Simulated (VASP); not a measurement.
# Si (P6/mmm) in VASP: a series of runs, part 2 of 2

VASP 6.6.1. The steps go on from the part before.

### Step 3. Single point, LDA

Contents of INCAR:

```
PREC = Accurate
ENCUT = 520
EDIFF = 1E-7
ISMEAR = 1
SIGMA = 0.1
LREAL = F
LASPH = T
NELM = 100
ALGO = Normal
ISIF = 2
LWAVE = F
LCHARG = F
GGA = CA
NBANDS = 8
```

Contents of KPOINTS:

```
Automatic mesh
0
Gamma
  12 12 11
```

Contents of POSCAR:

```
Si
1.0
    2.5270000000      0.0000000000      0.0000000000
   -1.2635000000      2.1884461954      0.0000000000
    0.0000000000      0.0000000000      2.3730000000
Si
1
Direct
    0.0000000000      0.0000000000      0.0000000000
```

Potentials or basis: VASP PAW LDA potentials, release 64 (Si).

Launch:

```
cat potpaw_LDA.64/Si/POTCAR > POTCAR
mpirun -np 1 vasp_std > vasp.out
```

Run time: 6.2 s. Hardware: 1 thread of AMD EPYC 7R13 (Zen 3), shared host; peak memory 0.08 GiB.

It converged, with:

| Quantity | Value |
| --- | --- |
| Free energy | -5.6794 eV |
| Pressure | 15.4 GPa |
| Band gap on the k mesh | none (metal or under the smearing width) |

Stress tensor (GPa, compression positive):
```
12.59  0.00  0.00
 0.00 12.59  0.00
 0.00  0.00 20.92
```

Levels at points of the mesh, in eV from the Fermi level:
| k point | band 1 | band 2 | band 3 | band 4 | band 5 | band 6 |
| --- | --- | --- | --- | --- | --- | --- |
| (0.00, 0.00, 0.00) | -15.13 | 7.61 | 8.81 | 11.42 | 11.42 | 12.65 |
| (0.50, 0.00, 0.00) | -7.95 | -7.53 | 5.60 | 6.59 | 14.33 | 15.85 |

Caveat: so large a pressure means that the cell lies far from this level's equilibrium, or that cutoff or potentials fall short.

### Step 4. Single point, revPBE

Contents of INCAR:

```
  PREC = Accurate
  ENCUT = 520
  EDIFF = 1E-6
  ISMEAR = 1
  SIGMA = 0.1
  LREAL = F
  LASPH = T
  NELM = 100
  ALGO = Normal
  ISIF = 2
  LWAVE = F
  LCHARG = F
  GGA = RE
  NBANDS = 8
```

Contents of KPOINTS:

```
regular mesh
0
Gamma
  12 12 11
```

POSCAR is that of step 3.

Potentials or basis: VASP PAW PBE potentials, release 64 (Si).

Launch:

```
cat potpaw_PBE.64/Si/POTCAR > POTCAR
mpirun -np 1 vasp_std > vasp.out
```

OUTCAR:

```text
PREC = Accurate
   ENCUT = 520
   EDIFF = 1E-6
   ISMEAR = 1
   LREAL = F
   LASPH = T
   NELM = 100
   ISIF = 2
   GGA = RE

 ion  position               nearest neighbor table
   1  0.000  0.000  0.000-

  LATTYP: Found a hexagonal cell.
 ALAT       =     2.5270000000
 C/A-ratio  =     0.9390581717

  Lattice vectors:

 A1 = (   2.5270000000,   0.0000000000,   0.0000000000)
 A2 = (  -1.2635000000,   2.1884461954,   0.0000000000)
 A3 = (   0.0000000000,   0.0000000000,   2.3730000000)

Analysis of symmetry for initial positions (statically):
=====================================================================
 Subroutine PRICEL returns:
 Original cell was already a primitive cell.

 Routine SETGRP: Setting up the symmetry group for a
 hexagonal supercell.

 Subroutine GETGRP returns: Found 24 space group operations
 (whereof 24 operations were pure point group operations)
 out of a pool of 24 trial point group operations.

The static configuration has the point symmetry D_6h.

Analysis of symmetry for dynamics (positions and initial velocities):
=====================================================================
 Subroutine PRICEL returns:
 Original cell was already a primitive cell.

 Routine SETGRP: Setting up the symmetry group for a
 hexagonal supercell.

 Subroutine GETGRP returns: Found 24 space group operations
 (whereof 24 operations were pure point group operations)
 out of a pool of 24 trial point group operations.

The dynamic configuration has the point symmetry D_6h.

 Subroutine INISYM returns: Found 24 space group operations
 (whereof 24 operations are pure point group operations),
 and found     1 'primitive' translations

----------------------------------------------------------------------------------------
[... 111 lines left out ...]
     AMIX_MAG =   1.60;   BMIX_MAG =  1.00
  volume/ion in A,a.u.               =      13.12        88.56
  Fermi-wavevector in a.u.,A,eV,Ry     =   1.101747  2.082000 16.515384  1.213846
  Thomas-Fermi vector in A             =   2.238179
   LORBIT       =      0    0 simple, 1 ext, 2 COOP (PROOUT), +10 PAW based schemes
   GGA     = RE    functional components
   LHFCALC =     F    Hartree Fock is set to
   AEXX    =    0.0000 exact exchange contribution
   IVDW    =     0    specifies the selected vdW correction
   LEPSILON=     F    determine dielectric tensor
   LRPA    =     F    only Hartree local field effects (RPA)
 non-spin polarized calculation
 Methfessel and Paxton  Order N= 1 SIGMA  =   0.10
  energy-cutoff  :      520.00
  volume of cell :       13.12
 maximum number of plane-waves:       369
 NGX is ok and might be reduce to    20
   NGX =  9   NGY =  9   NGZ =  9

 number of electron       4.0000000 magnetization

 Free energy of the ion-electron system (eV)
  ---------------------------------------------------
  ext. energy  EPLUGINS =         0.00000000
  ---------------------------------------------------
  free energy    TOTEN  =        -4.76900120 eV

  energy without entropy =       -4.76843879  energy(sigma->0) =       -4.76881373

 E-fermi :  11.2855     XC(G=0): -11.5163

 val. band max:       11.2816267755   @ k =   0.3333   0.2500   0.4545
 cond. band min:      11.3119033658   @ k =   0.2500   0.0833   0.1818
 fundamental gap:      0.0302765903
 Fermi energy:        11.2854557603

 k-point     1 :       0.0000    0.0000    0.0000
  band No.  band energies     occupation
      1      -3.9114      2.00000
      2      18.8061      0.00000
      3      20.1957      0.00000
      4      22.9276      0.00000
      5      22.9276      0.00000
      6      23.9196      0.00000
      7      23.9196      0.00000
      8      29.5353      0.00000
[... 243 lines left out ...]
 k-point    24 :       0.3333    0.0000    0.0909
  band No.  band energies     occupation
      1      -0.3691      2.00000
      2       9.2356      2.00000
      3      17.7432      0.00000
      4      17.8578      0.00000
      5      21.5308      0.00000
      6      28.8584      0.00000
      7      29.2204      0.00000
      8      34.6242      0.00000

 [... further k-points ...]

------------------------ aborting loop because EDIFF is reached ----------------------------------------

  FORCE on cell =-STRESS in cart. coord.  units (eV):
  Direction    XX          YY          ZZ          XY          YZ          ZX
  --------------------------------------------------------------------------------------
  -------------------------------------------------------------------------------------
  Total        1.5255254      1.5255254      2.2440030      0.0000000     -0.0000000      0.0000000
  in kB      186.2478119    186.2478119    273.9650493      0.0000000     -0.0000000      0.0000000
  external PRESSURE =     215.4868911 kB  Pullay stress =       0.0000000 kB

 VOLUME and BASIS-vectors are now :
 -----------------------------------------------------------------------------
  energy-cutoff  :      520.00
  volume of cell :       13.12
      direct lattice vectors                 reciprocal lattice vectors
     2.527000000  0.000000000  0.000000000     0.395726157  0.228472604  0.000000000
    -1.263500000  2.188446195  0.000000000     0.000000000  0.456945207  0.000000000
     0.000000000  0.000000000  2.373000000     0.000000000  0.000000000  0.421407501

 POSITION                                       TOTAL-FORCE (eV/Angst)
 -----------------------------------------------------------------------------------
      0.00000      0.00000      0.00000        -0.000000      0.000000      0.000000
 -----------------------------------------------------------------------------------
    total drift:                               -0.000000     -0.000000      0.000000

  FREE ENERGIE OF THE ION-ELECTRON SYSTEM (eV)
  ---------------------------------------------------
  free  energy   TOTEN  =        -4.7690012043 eV

  energy  without entropy=       -4.7684387881  energy(sigma->0) =       -4.76881373
```

stdout:

```text
POSCAR found type information on POSCAR Si
 POSCAR found :  1 types and       1 ions
 scaLAPACK will be used
 -----------------------------------------------------------------------------
|                                                                             |
|                                                                             |
|     You enforced a specific xc type in the INCAR file but a different       |
|     I HOPE YOU KNOW WHAT YOU ARE DOING!                                     |
|                                                                             |
 -----------------------------------------------------------------------------

 LDA part: xc-table for (Slater+PW92), standard interpolation
 POSCAR, INCAR and KPOINTS ok, starting setup
 FFT: planning ... GRIDC
 FFT: planning ... GRID_SOFT
 FFT: planning ... GRID
 WAVECAR not read
 entering main loop
```

It took 6.1 s on 1 thread of AMD EPYC 7R13 (Zen 3), shared host; peak memory 0.09 GiB.

Results:

- Free energy: -4.7690 eV
- Pressure: 21.5 GPa
- Band gap on the k mesh: none (metal or under the smearing width)

Stress tensor (GPa, compression positive):
```
18.62  0.00  0.00
 0.00 18.62  0.00
 0.00  0.00 27.40
```

Caveat: so large a pressure means that the cell lies far from this level's equilibrium, or that cutoff or potentials fall short; the potentials were made for another functional, which shifts forces and pressure.

### Step 5. Single point, r2SCAN

POSCAR is that of step 4.

Contents of INCAR.step1:

```
SYSTEM = Si
PREC = Accurate ; ENCUT = 520
ISMEAR = 1 ; SIGMA = 0.1
LREAL = .FALSE. ; LASPH = .TRUE.
NELM = 60 ; NBANDS = 8
GGA = PE ; ALGO = Normal
EDIFF = 1E-4 ; LWAVE = .TRUE.
LCHARG = .FALSE.
```

Contents of INCAR.step2:

```
SYSTEM = Si
PREC = Accurate ; ENCUT = 520
EDIFF = 1E-6 ; ISMEAR = 1
SIGMA = 0.1 ; LREAL = .FALSE.
LASPH = .TRUE. ; NELM = 60
ALGO = Normal ; ISIF = 2
LWAVE = .FALSE. ; LCHARG = .FALSE.
METAGGA = R2SCAN ; LMIXTAU = .TRUE.
NBANDS = 8 ; ISTART = 1
```

Contents of KPOINTS:

```
Automatic mesh
0
G
  12 12 11
  0 0 0
```

Launch:

```
cat potpaw_PBE.64/Si/POTCAR > POTCAR
cp INCAR.step1 INCAR
mpirun -np 1 vasp_std > vasp.out
cp INCAR.step2 INCAR
mpirun -np 1 vasp_std > vasp.out
```

Wall time 29 s (1 thread of AMD EPYC 7R13 (Zen 3), shared host); peak memory 0.09 GiB.

It converged, with:

| Quantity | Value |
| --- | --- |
| Free energy | -8.2396 eV |
| Pressure | 19.3 GPa |
| Band gap on the k mesh | none (metal or under the smearing width) |

Stress tensor (GPa, compression positive):
```
16.14  0.00  0.00
 0.00 16.14  0.00
 0.00  0.00 25.71
```

Levels at points of the mesh, in eV from the Fermi level:
```
           k point  band 1  band 2  band 3  band 4  band 5
(0.00, 0.00, 0.00)  -16.01    7.97    9.35   12.36   12.36
(0.50, 0.00, 0.00)   -8.33   -8.01    6.04    6.93   15.45
```

Caveat: so large a pressure means that the cell lies far from this level's equilibrium, or that cutoff or potentials fall short; the potentials were made for another functional, which shifts forces and pressure.

### Step 6. Overview

| level | potentials or basis | gap on the mesh (eV) | pressure (GPa) |
| --- | --- | --- | --- |
| RPBE | VASP PAW PBE potentials, release 64 (Si) | none | 21.9 |
| LDA | VASP PAW LDA potentials, release 64 (Si) | none | 15.4 |
| revPBE | VASP PAW PBE potentials, release 64 (Si) | none | 21.5 |
| r2SCAN | VASP PAW PBE potentials, release 64 (Si) | none | 19.3 |

Alike in all rows: task single point; no spin polarisation; cell as given; k mesh 12 × 12 × 11; cutoff (eV) 520; smearing methfessel-paxton 0.1 eV.

Caveats: so large a pressure means that the cell lies far from this level's equilibrium, or that cutoff or potentials fall short; the potentials were made for another functional, which shifts forces and pressure (some runs).

Total energies depend on the potentials used, so only differences within one code and one set of settings carry meaning.
